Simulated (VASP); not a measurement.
**EuCd2As2: zone-centre modes, functional by functional**

How much do the zone-centre frequencies of EuCd2As2 depend on the functional? The starting structure is a computed structure from the Materials Project. These runs hold a net moment, 7.0 μB a cell; other magnetic orders aren't tried here, so this need not be the state that the crystal takes.

Calculated with VASP 6.6.1; Kohn-Sham DFT with plane waves and PAW; LDA, PBEsol and PBE.

## Step 1: The structure

Symmetry: P-3m1, No. 164, trigonal system. The conventional cell has a = 4.470 Å, b = 4.470 Å, c = 7.278 Å, α = 90.00°, β = 90.00°, γ = 120.00°. Nearest to Eu lie 6 As at 3.13 Å. Nearest to Cd lie 4 As at 2.73 to 2.84 Å. Nearest to As lie 4 Cd at 2.73 to 2.84 Å and 3 Eu at 3.13 Å. Farther neighbours are not listed.

## Step 2: Modes with LDA

LDA, the lowest rung, knows the local density alone. The cell comes from a relaxation at this level, not shown (115.32 Å³).

INCAR reads:

```
SYSTEM = EuCd2As2
PREC = Accurate
ENCUT = 450
EDIFF = 1E-08
NELM = 150
ISMEAR = 1
SIGMA = 0.15
LREAL = .FALSE.
ALGO = Normal
GGA = CA
NBANDS = 39
ISPIN = 2
MAGMOM = 7 0 0 0 0
LASPH = .TRUE.
LMAXMIX = 6
AMIX = 0.2
BMIX = 1E-04
AMIX_MAG = 0.8
BMIX_MAG = 1E-04
LORBIT = 11
LWAVE = .FALSE.
LCHARG = .FALSE.
KPAR = 8
IBRION = 6
NFREE = 2
POTIM = 0.015
NSW = 1
ISIF = 2
```

POSCAR reads:

```
EuCd2As2
1.0
    4.3700716704      0.0000000000      0.0000000000
   -2.1850358352      3.7845930829      0.0000000000
    0.0000000000      0.0000000000      6.9728883448
Eu Cd As
1 2 2
Direct
    0.0000000000      0.0000000000      0.0000000000
    0.3333333333      0.6666666667      0.6369447375
    0.6666666667      0.3333333333      0.3630552625
    0.3333333333      0.6666666667      0.2358828810
    0.6666666667      0.3333333333      0.7641171190
```

KPOINTS reads:

```
Automatic mesh
0
Gamma
9 9 6
0 0 0
```

PAW data sets: Eu, Cd and As (PBE family, release 64).

Run with:

```console
mpirun -np 8 vasp_std
```

The program printed:

```text
[banner, memory and clock lines left out]
running    8 mpi-ranks, on    1 nodes
 distrk:  each k-point on    1 cores,    8 groups
 distr:  one band on    1 cores,    1 groups

 POSCAR found type information on POSCAR EuCdAs
 POSCAR found :  3 types and       5 ions
|                                                                             |
|           W    W    AA    RRRRR   N    N  II  N    N   GGGG   !!!           |
|           W    W   A  A   R    R  NN   N  II  NN   N  G    G  !!!           |
|           W    W  A    A  R    R  N N  N  II  N N  N  G       !!!           |
|           W WW W  AAAAAA  RRRRR   N  N N  II  N  N N  G  GGG   !            |
|           WW  WW  A    A  R   R   N   NN  II  N   NN  G    G                |
|           W    W  A    A  R    R  N    N  II  N    N   GGGG   !!!           |
|                                                                             |
|     For optimal performance we recommend to set                             |
|       NCORE = 2 up to number-of-cores-per-socket                            |
|     NCORE specifies how many cores store one orbital (NPAR=cpu/NCORE).      |
|     This setting can greatly improve the performance of VASP for DFT.       |
|     The default, NCORE=1 might be grossly inefficient on modern             |
|     multi-core architectures or massively parallel machines. Do your        |
|     Unfortunately you need to use the default for GW and RPA                |
|     calculations (for HF NCORE is supported but not extensively tested      |
|     yet).                                                                   |
|                                                                             |

|                                                                             |
|               ----> ADVICE to this user running VASP <----                  |
|                                                                             |
|     You enforced a specific xc type in the INCAR file but a different       |
|     [... a line on the potential file left out ...]
|     I HOPE YOU KNOW WHAT YOU ARE DOING!                                     |
|                                                                             |

 LDA part: xc-table for (Slater(with rela. corr.)+CA(PZ))
 , standard interpolation
 POSCAR, INCAR and KPOINTS ok, starting setup
 FFT: planning ... GRIDC
 FFT: planning ... GRID_SOFT
 FFT: planning ... GRID
 WAVECAR not read
 entering main loop
       N       E                     dE             d eps       ncg     rms          rms(c)
DAV:   1     0.325961331145E+03    0.32596E+03   -0.20001E+04 14412   0.417E+03
DAV:   2     0.113910276785E+02   -0.31457E+03   -0.28593E+03 14753   0.537E+02
DAV:   3    -0.247779176795E+02   -0.36169E+02   -0.35482E+02 13674   0.119E+02
DAV:   4    -0.282589145855E+02   -0.34810E+01   -0.34600E+01 18883   0.255E+01
DAV:   5    -0.284331462727E+02   -0.17423E+00   -0.17411E+00 15198   0.691E+00    0.357E+01
DAV:   6    -0.286350703151E+02   -0.20192E+00   -0.33212E+00 16138   0.324E+01    0.205E+01
DAV:   7    -0.285777366984E+02    0.57334E-01   -0.13227E+00 14405   0.537E+00    0.127E+01
DAV:   8    -0.285640543726E+02    0.13682E-01   -0.46218E-01 15927   0.682E+00    0.602E+00
DAV:   9    -0.285303187937E+02    0.33736E-01   -0.32288E-01 15084   0.795E+00    0.394E+00
DAV:  10    -0.285277820327E+02    0.25368E-02   -0.53956E-02 15375   0.284E+00    0.106E+00
DAV:  11    -0.285203210242E+02    0.74610E-02   -0.32451E-02 16437   0.210E+00    0.915E-01
DAV:  12    -0.285174095242E+02    0.29115E-02   -0.13899E-02 15226   0.129E+00    0.428E-01
DAV:  13    -0.285172619953E+02    0.14753E-03   -0.21173E-03 15928   0.421E-01    0.275E-01
DAV:  14    -0.285171199795E+02    0.14202E-03   -0.72819E-04 15573   0.267E-01    0.150E-01
DAV:  15    -0.285171288028E+02   -0.88233E-05   -0.80683E-05 14683   0.637E-02    0.777E-02
DAV:  16    -0.285171167020E+02    0.12101E-04   -0.29231E-05 16567   0.578E-02    0.288E-02
DAV:  17    -0.285171151705E+02    0.15315E-05   -0.17573E-05 15852   0.450E-02    0.154E-02
DAV:  18    -0.285171150727E+02    0.97783E-07   -0.21684E-06 16194   0.950E-03    0.105E-02
DAV:  19    -0.285171149887E+02    0.84079E-07   -0.15435E-06 15613   0.173E-02    0.663E-03
DAV:  20    -0.285171149561E+02    0.32521E-07   -0.18494E-07 14991   0.359E-03    0.381E-03
DAV:  21    -0.285171149002E+02    0.55978E-07   -0.12348E-07 11765   0.448E-03    0.177E-03
DAV:  22    -0.285171148931E+02    0.70531E-08   -0.15883E-08  9444   0.166E-03
   1 F= -.28517115E+02 E0= -.28530154E+02  d E =0.391166E-01  mag=     6.9773
[... from here on, the cycles between the ionic steps are left out ...]
   2 F= -.28516691E+02 E0= -.28529730E+02  d E =0.391181E-01  mag=     6.9773
   3 F= -.28516691E+02 E0= -.28529730E+02  d E =0.391182E-01  mag=     6.9773
   4 F= -.28516542E+02 E0= -.28529577E+02  d E =0.391069E-01  mag=     6.9773
   5 F= -.28516542E+02 E0= -.28529577E+02  d E =0.391067E-01  mag=     6.9773
   6 F= -.28516580E+02 E0= -.28529619E+02  d E =0.391164E-01  mag=     6.9773
   7 F= -.28516580E+02 E0= -.28529619E+02  d E =0.391156E-01  mag=     6.9773
   8 F= -.28516672E+02 E0= -.28529689E+02  d E =0.390485E-01  mag=     6.9773
   9 F= -.28516625E+02 E0= -.28529685E+02  d E =0.391791E-01  mag=     6.9772
  10 F= -.28516418E+02 E0= -.28529456E+02  d E =0.391136E-01  mag=     6.9773
  11 F= -.28516419E+02 E0= -.28529456E+02  d E =0.391137E-01  mag=     6.9773
  12 F= -.28516523E+02 E0= -.28529669E+02  d E =0.394387E-01  mag=     6.9774
 Finite differences progress:
  Degree of freedom:   6/  6
  Displacement:        1/  2
  Total:              11/ 12
 bond charge predicted
       N       E                     dE             d eps       ncg     rms          rms(c)
DAV:   1    -0.285153115750E+02    0.12115E-02   -0.40928E-01  9840   0.178E+00    0.293E-01
DAV:   2    -0.285166549578E+02   -0.13434E-02   -0.17060E-02 14874   0.747E-01    0.281E-01
DAV:   3    -0.285166188235E+02    0.36134E-04   -0.57112E-04 16070   0.188E-01    0.221E-01
DAV:   4    -0.285165733043E+02    0.45519E-04   -0.94915E-05 16218   0.845E-02    0.166E-01
DAV:   5    -0.285165444985E+02    0.28806E-04   -0.14498E-04 13728   0.116E-01    0.736E-02
DAV:   6    -0.285165437402E+02    0.75826E-06   -0.37163E-05 14749   0.712E-02    0.434E-02
DAV:   7    -0.285165406380E+02    0.31022E-05   -0.70333E-06 16517   0.270E-02    0.870E-03
DAV:   8    -0.285165399109E+02    0.72715E-06   -0.28385E-06 14091   0.918E-03    0.653E-03
DAV:   9    -0.285165398732E+02    0.37622E-07   -0.54061E-07 15634   0.561E-03    0.377E-03
DAV:  10    -0.285165398603E+02    0.12898E-07   -0.32698E-08 12097   0.132E-03    0.277E-03
DAV:  11    -0.285165398501E+02    0.10254E-07   -0.33439E-08 11141   0.155E-03    0.122E-03
DAV:  12    -0.285165398489E+02    0.12196E-08   -0.85983E-09  7160   0.115E-03
  13 F= -.28516540E+02 E0= -.28529460E+02  d E =0.387606E-01  mag=     6.9771
 Finite differences progress:
  Degree of freedom:   6/  6
  Displacement:        2/  2
  Total:              12/ 12
```

The job ended after 16 min (8 MPI ranks of Intel Xeon 6975P-C (Granite Rapids), shared host; peak memory 17 GiB; 1.7 h of CPU time).

The logs omit lines about the potential files and the build; timing stands in the text.

(Continued in part 2 of 3.)

[Lines on the potential files, build, host, timing and source positions are cut from VASP's logs without a mark.]

[Logs are printed without paths, hosts, clocks, repeated set-up lines and the standing remarks that a program may print on its own settings, such as how far it seeks lower states.]

[Hosts, paths, dates, database ids (printed as entryN), source tags and the programs' standing remarks are cut or masked in the printed files.]
